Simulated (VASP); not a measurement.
# YSb (Fm-3m) in VASP: single point with r2SCAN

Aim: the single point of YSb with r2SCAN.

Program: VASP 6.6.1. These are calculated values, not measurements. Logs are shortened: lines on timing, memory, paths and dates and some standing lists are left out, and cuts for length are marked.

**1. The cell of the first run**

The structure is cubic, space group Fm-3m (No. 225). Conventional cell: a = 6.190 Å, b = 6.190 Å, c = 6.190 Å, α = 90.00°, β = 90.00°, γ = 90.00°. Within 4.1 Å of Y (site symmetry m-3m) lie 6 Sb at 3.10 Å. Sb (site symmetry m-3m) has 6 Y at 3.10 Å within 4.1 Å.

**2. Single point, r2SCAN**

Input file POSCAR:

```
YSb
1.0
    0.0000000000      3.0950000000      3.0950000000
    3.0950000000      0.0000000000      3.0950000000
    3.0950000000      3.0950000000      0.0000000000
Y Sb
1 1
Direct
    0.5000000000      0.5000000000      0.5000000000
    0.0000000000      0.0000000000      0.0000000000
```

Input file INCAR.step1:

```
SYSTEM = YSb
ALGO     = Normal         ! electronic algorithm
EDIFF    = 1E-5           ! SCF threshold, eV
ENCUT    = 550            ! plane-wave cutoff, eV
GGA      = PE             ! functional
GGA_COMPAT= .False.      
ISMEAR   = 1              ! smearing method
LASPH    = .True.         ! aspherical terms in the spheres
LCHARG   = .False.        ! write CHGCAR
LREAL    = .False.        ! projectors in reciprocal space
LWAVE    = .True.         ! write WAVECAR
NBANDS   = 15             ! bands
NELM     = 120            ! most SCF steps
PREC     = Accurate       ! precision mode
SIGMA    = 0.1            ! smearing width, eV
```

Input file INCAR.step2:

```
SYSTEM = YSb
ALGO     = Normal         ! electronic algorithm
EDIFF    = 1E-6           ! SCF threshold, eV
ENCUT    = 550            ! plane-wave cutoff, eV
GGA_COMPAT= .False.      
ISIF     = 2              ! what is computed and relaxed
ISMEAR   = 1              ! smearing method
ISTART   = 1            
LASPH    = .True.         ! aspherical terms in the spheres
LCHARG   = .True.         ! write CHGCAR
LELF     = .True.         ! ELF
LMIXTAU  = .True.       
LREAL    = .False.        ! projectors in reciprocal space
LVHAR    = .True.       
LWAVE    = .False.        ! write WAVECAR
METAGGA  = R2SCAN         ! meta-GGA
NBANDS   = 15             ! bands
NELM     = 120            ! most SCF steps
PREC     = Accurate       ! precision mode
SIGMA    = 0.1            ! smearing width, eV
```

Input file KPOINTS:

```
k-points
0
Gamma
  6 6 6
  0 0 0
```

Potentials or basis: VASP PAW PBE potentials, release 64 (Y_sv, Sb).

Started as:

```console
cat potpaw_PBE.64/Y_sv/POTCAR potpaw_PBE.64/Sb/POTCAR > POTCAR
cp INCAR.step1 INCAR
mpirun -np 1 vasp_std > vasp.out
cp INCAR.step2 INCAR
mpirun -np 1 vasp_std > vasp.out
```

OUTCAR:

```text
SYSTEM = YSb
   EDIFF = 1E-6
   ENCUT = 550
   ISIF = 2
   ISMEAR = 1
   ISTART = 1
   LASPH = .True.
   LREAL = .False.
   METAGGA = R2SCAN
   NELM = 120
   PREC = Accurate

 ion  position               nearest neighbor table
   1  0.500  0.500  0.500-   2 3.10   2 3.10   2 3.10   2 3.10   2 3.10   2 3.10
   2  0.000  0.000  0.000-   1 3.10   1 3.10   1 3.10   1 3.10   1 3.10   1 3.10

  LATTYP: Found a face centered cubic cell.
 ALAT       =     6.1900000000

  Lattice vectors:

 A1 = (   0.0000000000,   3.0950000000,   3.0950000000)
 A2 = (   3.0950000000,   0.0000000000,   3.0950000000)
 A3 = (   3.0950000000,   3.0950000000,   0.0000000000)

Analysis of symmetry for initial positions (statically):
=====================================================================
 Subroutine PRICEL returns:
 Original cell was already a primitive cell.

 Routine SETGRP: Setting up the symmetry group for a
 face centered cubic supercell.

 Subroutine GETGRP returns: Found 48 space group operations
 (whereof 48 operations were pure point group operations)
 out of a pool of 48 trial point group operations.

The static configuration has the point symmetry O_h .

Analysis of symmetry for dynamics (positions and initial velocities):
=====================================================================
 Subroutine PRICEL returns:
 Original cell was already a primitive cell.

 Routine SETGRP: Setting up the symmetry group for a
 face centered cubic supercell.

 Subroutine GETGRP returns: Found 48 space group operations
 (whereof 48 operations were pure point group operations)
 out of a pool of 48 trial point group operations.

The dynamic configuration has the point symmetry O_h .

 Subroutine INISYM returns: Found 48 space group operations
 (whereof 48 operations are pure point group operations),
 and found     1 'primitive' translations

----------------------------------------------------------------------------------------

                                     Primitive cell

  volume of cell :      59.2942

  direct lattice vectors                    reciprocal lattice vectors
     0.000000000  3.095000000  3.095000000    -0.161550889  0.161550889  0.161550889
     3.095000000  0.000000000  3.095000000     0.161550889 -0.161550889  0.161550889
     3.095000000  3.095000000  0.000000000     0.161550889  0.161550889 -0.161550889

  length of vectors
     4.376990976  4.376990976  4.376990976     0.279814347  0.279814347  0.279814347

  position of ions in fractional coordinates (direct lattice)
     0.500000000  0.500000000  0.500000000
     0.000000000  0.000000000  0.000000000

  ion indices of the primitive-cell ions
   primitive index   ion index
                 1           1
                 2           2

----------------------------------------------------------------------------------------

 KPOINTS: k-points

Automatic generation of k-mesh.
 Grid dimensions read from file:
 generate k-points for:    6    6    6

 Generating k-lattice:

  Cartesian coordinates                     Fractional coordinates (reciprocal lattice)
    -0.026925148  0.026925148  0.026925148     0.166666667  0.000000000  0.000000000
     0.026925148 -0.026925148  0.026925148     0.000000000  0.166666667  0.000000000
     0.026925148  0.026925148 -0.026925148     0.000000000  0.000000000  0.166666667

  Length of vectors
     0.046635724  0.046635724  0.046635724

  Shift w.r.t. Gamma in fractional coordinates (k-lattice)
     0.000000000  0.000000000  0.000000000

 Subroutine IBZKPT returns following result:
 ===========================================

 Found     16 irreducible k-points:

 Following reciprocal coordinates:
            Coordinates               Weight
  0.000000  0.000000  0.000000      1.000000
  0.166667  0.000000  0.000000      8.000000
  0.333333  0.000000  0.000000      8.000000
  0.500000  0.000000  0.000000      4.000000
  0.166667  0.166667  0.000000      6.000000
  0.333333  0.166667  0.000000     24.000000
[... 8 lines left out ...]
 -0.333333  0.333333  0.166667     24.000000
 -0.333333  0.500000  0.166667     12.000000
   k-points           NKPTS =     16   k-points in BZ     NKDIM =     16   number of bands    NBANDS=     15
   number of dos      NEDOS =    301   number of ions     NIONS =      2
   total plane-waves  NPLWV =  46656
   dimension x,y,z NGX =    36 NGY =   36 NGZ =   36
   dimension x,y,z NGXF=    72 NGYF=   72 NGZF=   72
   ions per type =               1   1
   NGX,Y,Z   is equivalent  to a cutoff of  13.67, 13.67, 13.67 a.u.
   NGXF,Y,Z  is equivalent  to a cutoff of  27.35, 27.35, 27.35 a.u.
 SYSTEM =  YSb
   PREC   = accura    normal or accurate (medium, high low for compatibility)
   ISTART =      1    job   : 0-new  1-cont  2-samecut
   ICHARG =      0    charge: 1-file 2-atom 10-const
   ISPIN  =      1    spin polarized calculation?
   LNONCOLLINEAR =      F non collinear calculations
   LSORBIT =      F    spin-orbit coupling
   LASPH  =      T    aspherical Exc in radial PAW
   ENCUT  =  550.0 eV  40.42 Ry    6.36 a.u.   8.37  8.37  8.37*2*pi/ulx,y,z
   NELM   =    120;   NELMIN=  2; NELMDL=  0     # of ELM steps
   EDIFF  = 0.1E-05   stopping-criterion for ELM
   LREAL  =      F    real-space projection
   EDIFFG = 0.1E-04   stopping-criterion for IOM
   NSW    =      0    number of steps for IOM
   IBRION =     -1    ionic relax: 0-MD 1-quasi-New 2-CG
   NFREE  =      0    steps in history (QN), initial steepest desc. (CG)
   ISIF   =      2    stress and relaxation
   ISYM   =      2    0-nonsym 1-usesym 2-fastsym
   POTIM  = 0.5000    time-step for ionic-motion
   TEBEG  =    0.0;   TEEND  =   0.0 temperature during run
   PSTRESS=    0.0 pullay stress
   NELECT =      16.0000    total number of electrons
   NUPDOWN=      -1.0000    fix difference up-down
   EMIN   =  10.00;   EMAX   =-10.00  energy-range for DOS
   EFERMI =   0.00;   METHOD = LEGACY
   ISMEAR =     1;   SIGMA  =   0.10  broadening in eV -4-tet -1-fermi 0-gaus
   EFERMI_NEDOS =   21; number of points for ismear=-14 and -15
   IALGO  =     38    algorithm
   IMIX   =      4    mixing-type and parameters
     AMIX     =   0.40;   BMIX     =  1.00
     AMIX_MAG =   1.60;   BMIX_MAG =  1.00
  volume/ion in A,a.u.               =      29.65       200.07
  Fermi-wavevector in a.u.,A,eV,Ry     =   1.057899  1.999139 15.226962  1.119150
  Thomas-Fermi vector in A             =   2.193189
   LORBIT       =      0    0 simple, 1 ext, 2 COOP (PROOUT), +10 PAW based schemes
   METAGGA = R2SCAN    functional components
   LHFCALC =     F    Hartree Fock is set to
   AEXX    =    0.0000 exact exchange contribution
   IVDW    =     0    specifies the selected vdW correction
   LEPSILON=     F    determine dielectric tensor
   LRPA    =     F    only Hartree local field effects (RPA)
 non-spin polarized calculation
 Methfessel and Paxton  Order N= 1 SIGMA  =   0.10
  energy-cutoff  :      550.00
  volume of cell :       59.29
 maximum number of plane-waves:      1807
 NGX is ok and might be reduce to    36
   NGX = 17   NGY = 17   NGZ = 17

 number of electron      15.9999999 magnetization

 Free energy of the ion-electron system (eV)
  ---------------------------------------------------
  ext. energy  EPLUGINS =         0.00000000
  ---------------------------------------------------
  free energy    TOTEN  =       -48.78953184 eV

  energy without entropy =      -48.79004311  energy(sigma->0) =      -48.78970227

 E-fermi :   4.9261     XC(G=0): -10.1456

 val. band max:        4.8731402937   @ k =   0.5000   0.5000   0.0000
 cond. band min:       5.1739834167   @ k =   0.3333   0.3333   0.0000
 fundamental gap:      0.3008431230
 Fermi energy:         4.9261149866

 k-point     1 :       0.0000    0.0000    0.0000
  band No.  band energies     occupation
      1     -39.3521      2.00000
      2     -18.6475      2.00000
      3     -18.6475      2.00000
      4     -18.6475      2.00000
      5      -5.1502      2.00000
      6       5.7721     -0.00000
      7       5.7721     -0.00000
      8       5.7721     -0.00000
      9       6.4432     -0.00000
     10       6.4432     -0.00000
     11       6.4432     -0.00000
     12       6.9437      0.00000
     13       6.9437      0.00000
     14       9.8254      0.00000
     15      12.2758      0.00000

 k-point     2 :       0.1667    0.0000    0.0000
  band No.  band energies     occupation
      1     -39.3507      2.00000
      2     -18.6741      2.00000
      3     -18.6485      2.00000
      4     -18.6485      2.00000
      5      -4.8546      2.00000
      6       3.8615      2.00000
      7       4.5656      2.00000
      8       4.5656      2.00000
      9       6.8318     -0.00000
     10       6.8318     -0.00000
     11       7.0453      0.00000
     12       8.5480      0.00000
     13       8.5481      0.00000
     14      11.2156      0.00000
     15      12.9379      0.00000

 k-point     3 :       0.3333    0.0000    0.0000
  band No.  band energies     occupation
      1     -39.3481      2.00000
      2     -18.7264      2.00000
      3     -18.6505      2.00000
      4     -18.6505      2.00000
      5      -4.1246      2.00000
      6       1.7421      2.00000
      7       3.5508      2.00000
      8       3.5508      2.00000
      9       7.5800      0.00000
     10       7.6773      0.00000
     11       7.6773      0.00000
     12      10.6311      0.00000
     13      10.7296      0.00000
     14      10.7296      0.00000
     15      13.1778      0.00000

 k-point     4 :       0.5000    0.0000    0.0000
  band No.  band energies     occupation
      1     -39.3468      2.00000
      2     -18.7522      2.00000
      3     -18.6515      2.00000
      4     -18.6515      2.00000
      5      -3.6264      2.00000
      6       0.7715      2.00000
      7       3.2001      2.00000
      8       3.2001      2.00000
      9       8.3379      0.00000
     10       8.3379      0.00000
     11       8.6480      0.00000
     12       8.8696      0.00000
     13      11.4929      0.00000
     14      11.4929      0.00000
     15      12.5209      0.00000
[... 163 lines left out ...]
 k-point    14 :       0.5000    0.3333    0.1667
  band No.  band energies     occupation
      1     -39.3462      2.00000
      2     -18.7188      2.00000
      3     -18.6841      2.00000
      4     -18.6625      2.00000
      5      -3.8941      2.00000
      6       1.7908      2.00000
      7       3.2201      2.00000
      8       3.4158      2.00000
      9       6.8141     -0.00000
     10       8.2279      0.00000
     11       8.5531      0.00000
     12       8.9664      0.00000
     13      10.2688      0.00000
     14      11.5556      0.00000
     15      13.0580      0.00000

 k-point    15 :      -0.3333    0.3333    0.1667
  band No.  band energies     occupation
      1     -39.3452      2.00000
      2     -18.7231      2.00000
      3     -18.6924      2.00000
      4     -18.6687      2.00000
      5      -3.6895      2.00000
      6       1.7594      2.00000
      7       2.6984      2.00000
      8       3.2286      2.00000
      9       7.5648      0.00000
     10       7.7373      0.00000
     11       8.6781      0.00000
     12       9.3762      0.00000
     13       9.6592      0.00000
     14      11.8944      0.00000
     15      13.7698      0.00000

 k-point    16 :      -0.3333    0.5000    0.1667
  band No.  band energies     occupation
      1     -39.3447      2.00000
      2     -18.7182      2.00000
      3     -18.6937      2.00000
      4     -18.6818      2.00000
      5      -3.7693      2.00000
      6       2.2466      2.00000
      7       3.0251      2.00000
      8       3.0511      2.00000
      9       6.6735     -0.00000
     10       8.1262      0.00000
     11       8.5154      0.00000
     12       9.0367      0.00000
     13       9.2905      0.00000
     14      11.6388      0.00000
     15      14.3190      0.00000

------------------------ aborting loop because EDIFF is reached ----------------------------------------

  FORCE on cell =-STRESS in cart. coord.  units (eV):
  Direction    XX          YY          ZZ          XY          YZ          ZX
  --------------------------------------------------------------------------------------
  -------------------------------------------------------------------------------------
  Total        0.2802792      0.2802792      0.2802792     -0.0000000      0.0000000     -0.0000000
  in kB        7.5733764      7.5733764      7.5733764     -0.0000000      0.0000000     -0.0000000
  external PRESSURE =       7.5733764 kB  Pullay stress =       0.0000000 kB

 VOLUME and BASIS-vectors are now :
 -----------------------------------------------------------------------------
  energy-cutoff  :      550.00
  volume of cell :       59.29
      direct lattice vectors                 reciprocal lattice vectors
     0.000000000  3.095000000  3.095000000    -0.161550889  0.161550889  0.161550889
     3.095000000  0.000000000  3.095000000     0.161550889 -0.161550889  0.161550889
     3.095000000  3.095000000  0.000000000     0.161550889  0.161550889 -0.161550889

 POSITION                                       TOTAL-FORCE (eV/Angst)
 -----------------------------------------------------------------------------------
      3.09500      3.09500      3.09500         0.000000      0.000000      0.000000
      0.00000      0.00000      0.00000        -0.000000     -0.000000     -0.000000
 -----------------------------------------------------------------------------------
    total drift:                                0.000000      0.000000      0.000000

  FREE ENERGIE OF THE ION-ELECTRON SYSTEM (eV)
  ---------------------------------------------------
  free  energy   TOTEN  =       -48.7895318413 eV

  energy  without entropy=      -48.7900431141  energy(sigma->0) =      -48.78970227
```

Run time: 2.4 min. Hardware: 1 thread of Intel Xeon (Emerald Rapids), shared host; peak memory 0.23 GiB.

Results:

| Property | Result |
| --- | --- |
| Free energy | -48.7895 eV |
| Pressure | 0.8 GPa |
| Band gap on the k mesh | zero (bands 8 and 9 overlap by 0.90 eV) |

Caveat: the PAW data sets were made with another functional, which shifts forces and pressure a little; spin-orbit coupling is left out, which moves the levels of the heavy elements.

The gap in the log of VASP goes by the Fermi energy; the results here count the filled bands.